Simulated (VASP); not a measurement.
# Sn2Ir (Fm-3m) in VASP: notebook

Sn2Ir is run at these levels: r2SCAN; tasks: single point.

Everything below comes from runs of VASP 6.6.1. Logs are shortened: lines on timing, memory, paths and dates and some standing lists are left out, and cuts for length are marked.

## 1. The cell of the first run

It takes space group Fm-3m (No. 225, cubic). Conventional cell: a = 6.368 Å, b = 6.368 Å, c = 6.368 Å, α = 90.00°, β = 90.00°, γ = 90.00°. Within 3.6 Å of Sn (site symmetry -43m) lie 4 Ir at 2.76 Å and 6 Sn at 3.18 Å. Within 3.6 Å of Ir (site symmetry m-3m) lie 8 Sn at 2.76 Å.

## 2. Single point, r2SCAN

The input, POSCAR:

```
Sn2Ir
1.0
    0.0000000000      3.1838930132      3.1838930132
    3.1838930132      0.0000000000      3.1838930132
    3.1838930132      3.1838930132      0.0000000000
Sn Ir
2 1
Direct
    0.2500000000      0.2500000000      0.2500000000
    0.7500000000      0.7500000000      0.7500000000
    0.0000000000      0.0000000000      0.0000000000
```

The input, INCAR.step1:

```
SYSTEM = Sn2Ir
ALGO = Normal
EDIFF = 1E-4
ENCUT = 520
GGA = PE
ISMEAR = -1
LASPH = .True.
LCHARG = .False.
LREAL = .False.
LWAVE = .True.
NBANDS = 26
NELM = 100
PREC = Accurate
SIGMA = 0.1
```

The input, INCAR.step2:

```
SYSTEM = Sn2Ir
ALGO = Normal
EDIFF = 1E-6
ENCUT = 520
ISIF = 2
ISMEAR = -1
ISTART = 1
LASPH = .True.
LCHARG = .True.
LELF = .True.
LMIXTAU = .True.
LREAL = .False.
LVHAR = .True.
LWAVE = .False.
METAGGA = R2SCAN
NBANDS = 26
NELM = 100
PREC = Accurate
SIGMA = 0.1
```

The input, KPOINTS:

```
k-points
0
Gamma
  9 9 9
  0 0 0
```

Potentials or basis: VASP PAW PBE potentials, release 64 (Sn_d, Ir).

Started as:

```console
$ cat potpaw_PBE.64/Sn_d/POTCAR potpaw_PBE.64/Ir/POTCAR > POTCAR
$ cp INCAR.step1 INCAR
$ mpirun -np 1 vasp_std > vasp.out
$ cp INCAR.step2 INCAR
$ mpirun -np 1 vasp_std > vasp.out
```

OUTCAR:

```text
SYSTEM = Sn2Ir
   EDIFF = 1E-6
   ENCUT = 520
   ISIF = 2
   ISMEAR = -1
   ISTART = 1
   LASPH = .True.
   LREAL = .False.
   METAGGA = R2SCAN
   NELM = 100
   PREC = Accurate

 ion  position               nearest neighbor table
   1  0.250  0.250  0.250-   3 2.76   3 2.76   3 2.76   3 2.76   2 3.18   2 3.18   2 3.18   2 3.18
                             2 3.18   2 3.18
   2  0.750  0.750  0.750-   3 2.76   3 2.76   3 2.76   3 2.76   1 3.18   1 3.18   1 3.18   1 3.18
                             1 3.18   1 3.18
   3  0.000  0.000  0.000-   2 2.76   2 2.76   2 2.76   1 2.76   2 2.76   1 2.76   1 2.76   1 2.76

  LATTYP: Found a face centered cubic cell.
 ALAT       =     6.3677860264

  Lattice vectors:

 A1 = (   0.0000000000,   3.1838930132,   3.1838930132)
 A2 = (   3.1838930132,   0.0000000000,   3.1838930132)
 A3 = (   3.1838930132,   3.1838930132,   0.0000000000)

Analysis of symmetry for initial positions (statically):
=====================================================================
 Subroutine PRICEL returns:
 Original cell was already a primitive cell.

 Routine SETGRP: Setting up the symmetry group for a
 face centered cubic supercell.

 Subroutine GETGRP returns: Found 48 space group operations
 (whereof 48 operations were pure point group operations)
 out of a pool of 48 trial point group operations.

The static configuration has the point symmetry O_h .

Analysis of symmetry for dynamics (positions and initial velocities):
=====================================================================
 Subroutine PRICEL returns:
 Original cell was already a primitive cell.

 Routine SETGRP: Setting up the symmetry group for a
 face centered cubic supercell.

 Subroutine GETGRP returns: Found 48 space group operations
 (whereof 48 operations were pure point group operations)
 out of a pool of 48 trial point group operations.

The dynamic configuration has the point symmetry O_h .

 Subroutine INISYM returns: Found 48 space group operations
 (whereof 48 operations are pure point group operations),
 and found     1 'primitive' translations

----------------------------------------------------------------------------------------

                                     Primitive cell

  volume of cell :      64.5514

  direct lattice vectors                    reciprocal lattice vectors
     0.000000000  3.183893013  3.183893013    -0.157040453  0.157040453  0.157040453
     3.183893013  0.000000000  3.183893013     0.157040453 -0.157040453  0.157040453
     3.183893013  3.183893013  0.000000000     0.157040453  0.157040453 -0.157040453

  length of vectors
     4.502704680  4.502704680  4.502704680     0.272002043  0.272002043  0.272002043

  position of ions in fractional coordinates (direct lattice)
     0.250000000  0.250000000  0.250000000
     0.750000000  0.750000000  0.750000000
     0.000000000  0.000000000  0.000000000

  ion indices of the primitive-cell ions
   primitive index   ion index
                 1           1
                 2           2
                 3           3

----------------------------------------------------------------------------------------

 KPOINTS: k-points

Automatic generation of k-mesh.
 Grid dimensions read from file:
 generate k-points for:    9    9    9

 Generating k-lattice:

  Cartesian coordinates                     Fractional coordinates (reciprocal lattice)
    -0.017448939  0.017448939  0.017448939     0.111111111  0.000000000  0.000000000
     0.017448939 -0.017448939  0.017448939     0.000000000  0.111111111  0.000000000
     0.017448939  0.017448939 -0.017448939     0.000000000  0.000000000  0.111111111

  Length of vectors
     0.030222449  0.030222449  0.030222449

  Shift w.r.t. Gamma in fractional coordinates (k-lattice)
     0.000000000  0.000000000  0.000000000

 Subroutine IBZKPT returns following result:
 ===========================================

 Found     35 irreducible k-points:

 Following reciprocal coordinates:
            Coordinates               Weight
  0.000000  0.000000  0.000000      1.000000
  0.111111  0.000000  0.000000      8.000000
  0.222222  0.000000  0.000000      8.000000
  0.333333  0.000000  0.000000      8.000000
  0.444444  0.000000  0.000000      8.000000
  0.111111  0.111111  0.000000      6.000000
[... 16 lines left out ...]
 -0.333333  0.333333  0.000000     12.000000
  0.444444  0.444444  0.000000      6.000000
 [... further k-points ...]
   k-points           NKPTS =     35   k-points in BZ     NKDIM =     35   number of bands    NBANDS=     26
   number of dos      NEDOS =    301   number of ions     NIONS =      3
   total plane-waves  NPLWV =  46656
   dimension x,y,z NGX =    36 NGY =   36 NGZ =   36
   dimension x,y,z NGXF=    72 NGYF=   72 NGZF=   72
   ions per type =               2   1
   NGX,Y,Z   is equivalent  to a cutoff of  13.29, 13.29, 13.29 a.u.
   NGXF,Y,Z  is equivalent  to a cutoff of  26.58, 26.58, 26.58 a.u.
 SYSTEM =  Sn2Ir
   PREC   = accura    normal or accurate (medium, high low for compatibility)
   ISTART =      1    job   : 0-new  1-cont  2-samecut
   ICHARG =      0    charge: 1-file 2-atom 10-const
   ISPIN  =      1    spin polarized calculation?
   LNONCOLLINEAR =      F non collinear calculations
   LSORBIT =      F    spin-orbit coupling
   LASPH  =      T    aspherical Exc in radial PAW
   ENCUT  =  520.0 eV  38.22 Ry    6.18 a.u.   8.37  8.37  8.37*2*pi/ulx,y,z
   NELM   =    100;   NELMIN=  2; NELMDL=  0     # of ELM steps
   EDIFF  = 0.1E-05   stopping-criterion for ELM
   LREAL  =      F    real-space projection
   EDIFFG = 0.1E-04   stopping-criterion for IOM
   NSW    =      0    number of steps for IOM
   IBRION =     -1    ionic relax: 0-MD 1-quasi-New 2-CG
   NFREE  =      0    steps in history (QN), initial steepest desc. (CG)
   ISIF   =      2    stress and relaxation
   ISYM   =      2    0-nonsym 1-usesym 2-fastsym
   POTIM  = 0.5000    time-step for ionic-motion
   TEBEG  =    0.0;   TEEND  =   0.0 temperature during run
   PSTRESS=    0.0 pullay stress
   NELECT =      37.0000    total number of electrons
   NUPDOWN=      -1.0000    fix difference up-down
   EMIN   =  10.00;   EMAX   =-10.00  energy-range for DOS
   EFERMI =   0.00;   METHOD = LEGACY
   ISMEAR =    -1;   SIGMA  =   0.10  broadening in eV -4-tet -1-fermi 0-gaus
   EFERMI_NEDOS =   21; number of points for ismear=-14 and -15
   IALGO  =     38    algorithm
   IMIX   =      4    mixing-type and parameters
     AMIX     =   0.40;   BMIX     =  1.00
     AMIX_MAG =   1.60;   BMIX_MAG =  1.00
  volume/ion in A,a.u.               =      21.52       145.20
  Fermi-wavevector in a.u.,A,eV,Ry     =   1.359900  2.569838 25.161631  1.849328
  Thomas-Fermi vector in A             =   2.486608
   LORBIT       =      0    0 simple, 1 ext, 2 COOP (PROOUT), +10 PAW based schemes
   METAGGA = R2SCAN    functional components
   LHFCALC =     F    Hartree Fock is set to
   AEXX    =    0.0000 exact exchange contribution
   IVDW    =     0    specifies the selected vdW correction
   LEPSILON=     F    determine dielectric tensor
   LRPA    =     F    only Hartree local field effects (RPA)
 non-spin polarized calculation
  energy-cutoff  :      520.00
  volume of cell :       64.55
 maximum number of plane-waves:      1807
 NGX is ok and might be reduce to    36
   NGX = 17   NGY = 17   NGZ = 17

 number of electron      37.0000005 magnetization

 Free energy of the ion-electron system (eV)
  ---------------------------------------------------
  ext. energy  EPLUGINS =         0.00000000
  ---------------------------------------------------
  free energy    TOTEN  =      -102.81446562 eV

  energy without entropy =     -102.77779169  energy(sigma->0) =     -102.79612865

 E-fermi :   8.7281     XC(G=0): -12.2802

 val. band max:        8.5799216942   @ k =  -0.2222   0.1111   0.0000
 cond. band min:       8.7354478968   @ k =  -0.3333   0.2222   0.0000
 fundamental gap:      0.1555262025
 Fermi energy:         8.7281365874

 k-point     1 :       0.0000    0.0000    0.0000
  band No.  band energies     occupation
      1     -13.4966      2.00000
      2     -13.4966      2.00000
      3     -13.3790      2.00000
      4     -13.3790      2.00000
      5     -13.3790      2.00000
      6     -13.2130      2.00000
[... 18 lines left out ...]
     25      13.6431      0.00000
     26      13.6431      0.00000

 k-point     2 :       0.1111    0.0000    0.0000
  band No.  band energies     occupation
      1     -13.4840      2.00000
      2     -13.4840      2.00000
      3     -13.3774      2.00000
      4     -13.3738      2.00000
      5     -13.3738      2.00000
      6     -13.2176      2.00000
[... 18 lines left out ...]
     25      14.1921      0.00000
     26      14.1921      0.00000

 k-point     3 :       0.2222    0.0000    0.0000
  band No.  band energies     occupation
      1     -13.4479      2.00000
      2     -13.4479      2.00000
      3     -13.3701      2.00000
      4     -13.3588      2.00000
      5     -13.3588      2.00000
      6     -13.2312      2.00000
[... 18 lines left out ...]
     25      15.3378      0.00000
     26      15.3378      0.00000

 k-point     4 :       0.3333    0.0000    0.0000
  band No.  band energies     occupation
      1     -13.3927      2.00000
      2     -13.3927      2.00000
      3     -13.3523      2.00000
      4     -13.3361      2.00000
      5     -13.3361      2.00000
      6     -13.2523      2.00000
[... 18 lines left out ...]
     25      16.6360      0.00000
     26      16.6360      0.00000
[... 496 lines left out ...]
      1     -13.4313      2.00000
      2     -13.3880      2.00000
      3     -13.3641      2.00000
      4     -13.3020      2.00000
      5     -13.2946      2.00000
      6     -13.2867      2.00000
[... 18 lines left out ...]
     25      18.0225      0.00000
     26      19.2425      0.00000

 k-point    23 :      -0.3333    0.3333    0.0000
  band No.  band energies     occupation
      1     -13.3893      2.00000
      2     -13.3806      2.00000
      3     -13.3583      2.00000
      4     -13.3232      2.00000
      5     -13.3094      2.00000
      6     -13.2734      2.00000
[... 18 lines left out ...]
     25      17.3073      0.00000
     26      18.0494      0.00000

 k-point    24 :       0.4444    0.4444    0.0000
  band No.  band energies     occupation
      1     -13.4747      2.00000
      2     -13.4162      2.00000
      3     -13.3502      2.00000
      4     -13.2970      2.00000
      5     -13.2970      2.00000
      6     -13.2826      2.00000
[... 18 lines left out ...]
     25      18.5426      0.00000
     26      19.8226      0.00000

 [... further k-points ...]

------------------------ aborting loop because EDIFF is reached ----------------------------------------

  FORCE on cell =-STRESS in cart. coord.  units (eV):
  Direction    XX          YY          ZZ          XY          YZ          ZX
  --------------------------------------------------------------------------------------
  -------------------------------------------------------------------------------------
  Total        0.1039393      0.1039393      0.1039393      0.0000000      0.0000000     -0.0000000
  in kB        2.5797946      2.5797946      2.5797946      0.0000000      0.0000000     -0.0000000
  external PRESSURE =       2.5797946 kB  Pullay stress =       0.0000000 kB

 VOLUME and BASIS-vectors are now :
 -----------------------------------------------------------------------------
  energy-cutoff  :      520.00
  volume of cell :       64.55
      direct lattice vectors                 reciprocal lattice vectors
     0.000000000  3.183893013  3.183893013    -0.157040453  0.157040453  0.157040453
     3.183893013  0.000000000  3.183893013     0.157040453 -0.157040453  0.157040453
     3.183893013  3.183893013  0.000000000     0.157040453  0.157040453 -0.157040453

 POSITION                                       TOTAL-FORCE (eV/Angst)
 -----------------------------------------------------------------------------------
      1.59195      1.59195      1.59195         0.000000      0.000000     -0.000000
      4.77584      4.77584      4.77584        -0.000000     -0.000000      0.000000
      0.00000      0.00000      0.00000        -0.000000     -0.000000     -0.000000
 -----------------------------------------------------------------------------------
    total drift:                                0.000000      0.000000      0.000000

  FREE ENERGIE OF THE ION-ELECTRON SYSTEM (eV)
  ---------------------------------------------------
  free  energy   TOTEN  =      -102.8144656153 eV

  energy  without entropy=     -102.7777916899  energy(sigma->0) =     -102.79612865
```

It took 1.8 min on 1 thread of Intel Xeon 6975P-C (Granite Rapids), shared host; peak memory 0.24 GiB.

What came out:

```
Free energy            : -102.8145 eV
Pressure               : 0.3 GPa
Band gap on the k mesh : zero (an odd number of electrons rules out a gap without spin polarisation)
```

Caveat: the PAW data sets were made with another functional, which shifts forces and pressure a little; spin-orbit coupling is left out, which moves the levels of the heavy elements.

## 3. Single point, r2SCAN

The input, POSCAR:

```
Sn2Ir
1.0
    0.0000000000      3.1838930100      3.1838930100
    3.1838930100      0.0000000000      3.1838930100
    3.1838930100      3.1838930100      0.0000000000
Sn Ir
2 1
Direct
    0.2500000000      0.2500000000      0.2500000000
    0.7500000000      0.7500000000      0.7500000000
    0.0000000000      0.0000000000      0.0000000000
```

The input, INCAR.step1:

```
PREC     = Accurate       # precision mode
ENCUT    = 520            # plane-wave cutoff, eV
ISMEAR   = -1             # smearing method
SIGMA    = 0.1            # smearing width, eV
LREAL    = F              # projectors in reciprocal space
LASPH    = T              # aspherical terms in the spheres
NELM     = 100            # most SCF steps
NBANDS   = 26             # bands
GGA      = PE             # functional
ALGO     = Normal         # electronic algorithm
EDIFF    = 1E-4           # SCF threshold, eV
LWAVE    = T              # write WAVECAR
LCHARG   = F              # write CHGCAR
```

The input, INCAR.step2:

```
PREC     = Accurate       # precision mode
ENCUT    = 520            # plane-wave cutoff, eV
EDIFF    = 1E-7           # SCF threshold, eV
ISMEAR   = -1             # smearing method
SIGMA    = 0.1            # smearing width, eV
LREAL    = F              # projectors in reciprocal space
LASPH    = T              # aspherical terms in the spheres
NELM     = 100            # most SCF steps
ALGO     = Normal         # electronic algorithm
ISIF     = 2              # what is computed and relaxed
LWAVE    = F              # write WAVECAR
LCHARG   = T              # write CHGCAR
METAGGA  = R2SCAN         # meta-GGA
LMIXTAU  = T            
LELF     = T              # ELF
LVHAR    = T            
NBANDS   = 26             # bands
ISTART   = 1
```

The input, KPOINTS:

```
regular mesh
0
Gamma
  9 9 9
```

Potentials or basis: VASP PAW PBE potentials, release 64 (Sn_d, Ir).

Started as:

```console
$ cat potpaw_PBE.64/Sn_d/POTCAR potpaw_PBE.64/Ir/POTCAR > POTCAR
$ cp INCAR.step1 INCAR
$ mpirun -np 1 vasp_std > vasp.out
$ cp INCAR.step2 INCAR
$ mpirun -np 1 vasp_std > vasp.out
```

It took 98 s on 1 thread of Intel Xeon 6975P-C (Granite Rapids), shared host; peak memory 0.24 GiB.

It converged, with:

| Quantity | Value |
| --- | --- |
| Free energy | -102.8145 eV |
| Pressure | 0.3 GPa |
| Band gap on the k mesh | zero (an odd number of electrons rules out a gap without spin polarisation) |

Levels at points of the mesh, in eV from the Fermi level:
```tsv
k point	band 15	band 16	band 17	band 18	band 19	band 20	band 21	band 22	band 23	band 24
(0.00, 0.00, 0.00)	-2.27	-2.27	-2.00	3.73	3.73	3.73	4.12	4.12	4.12	4.91
```

Caveat: the PAW data sets were made with another functional, which shifts forces and pressure a little; spin-orbit coupling is left out, which moves the levels of the heavy elements.
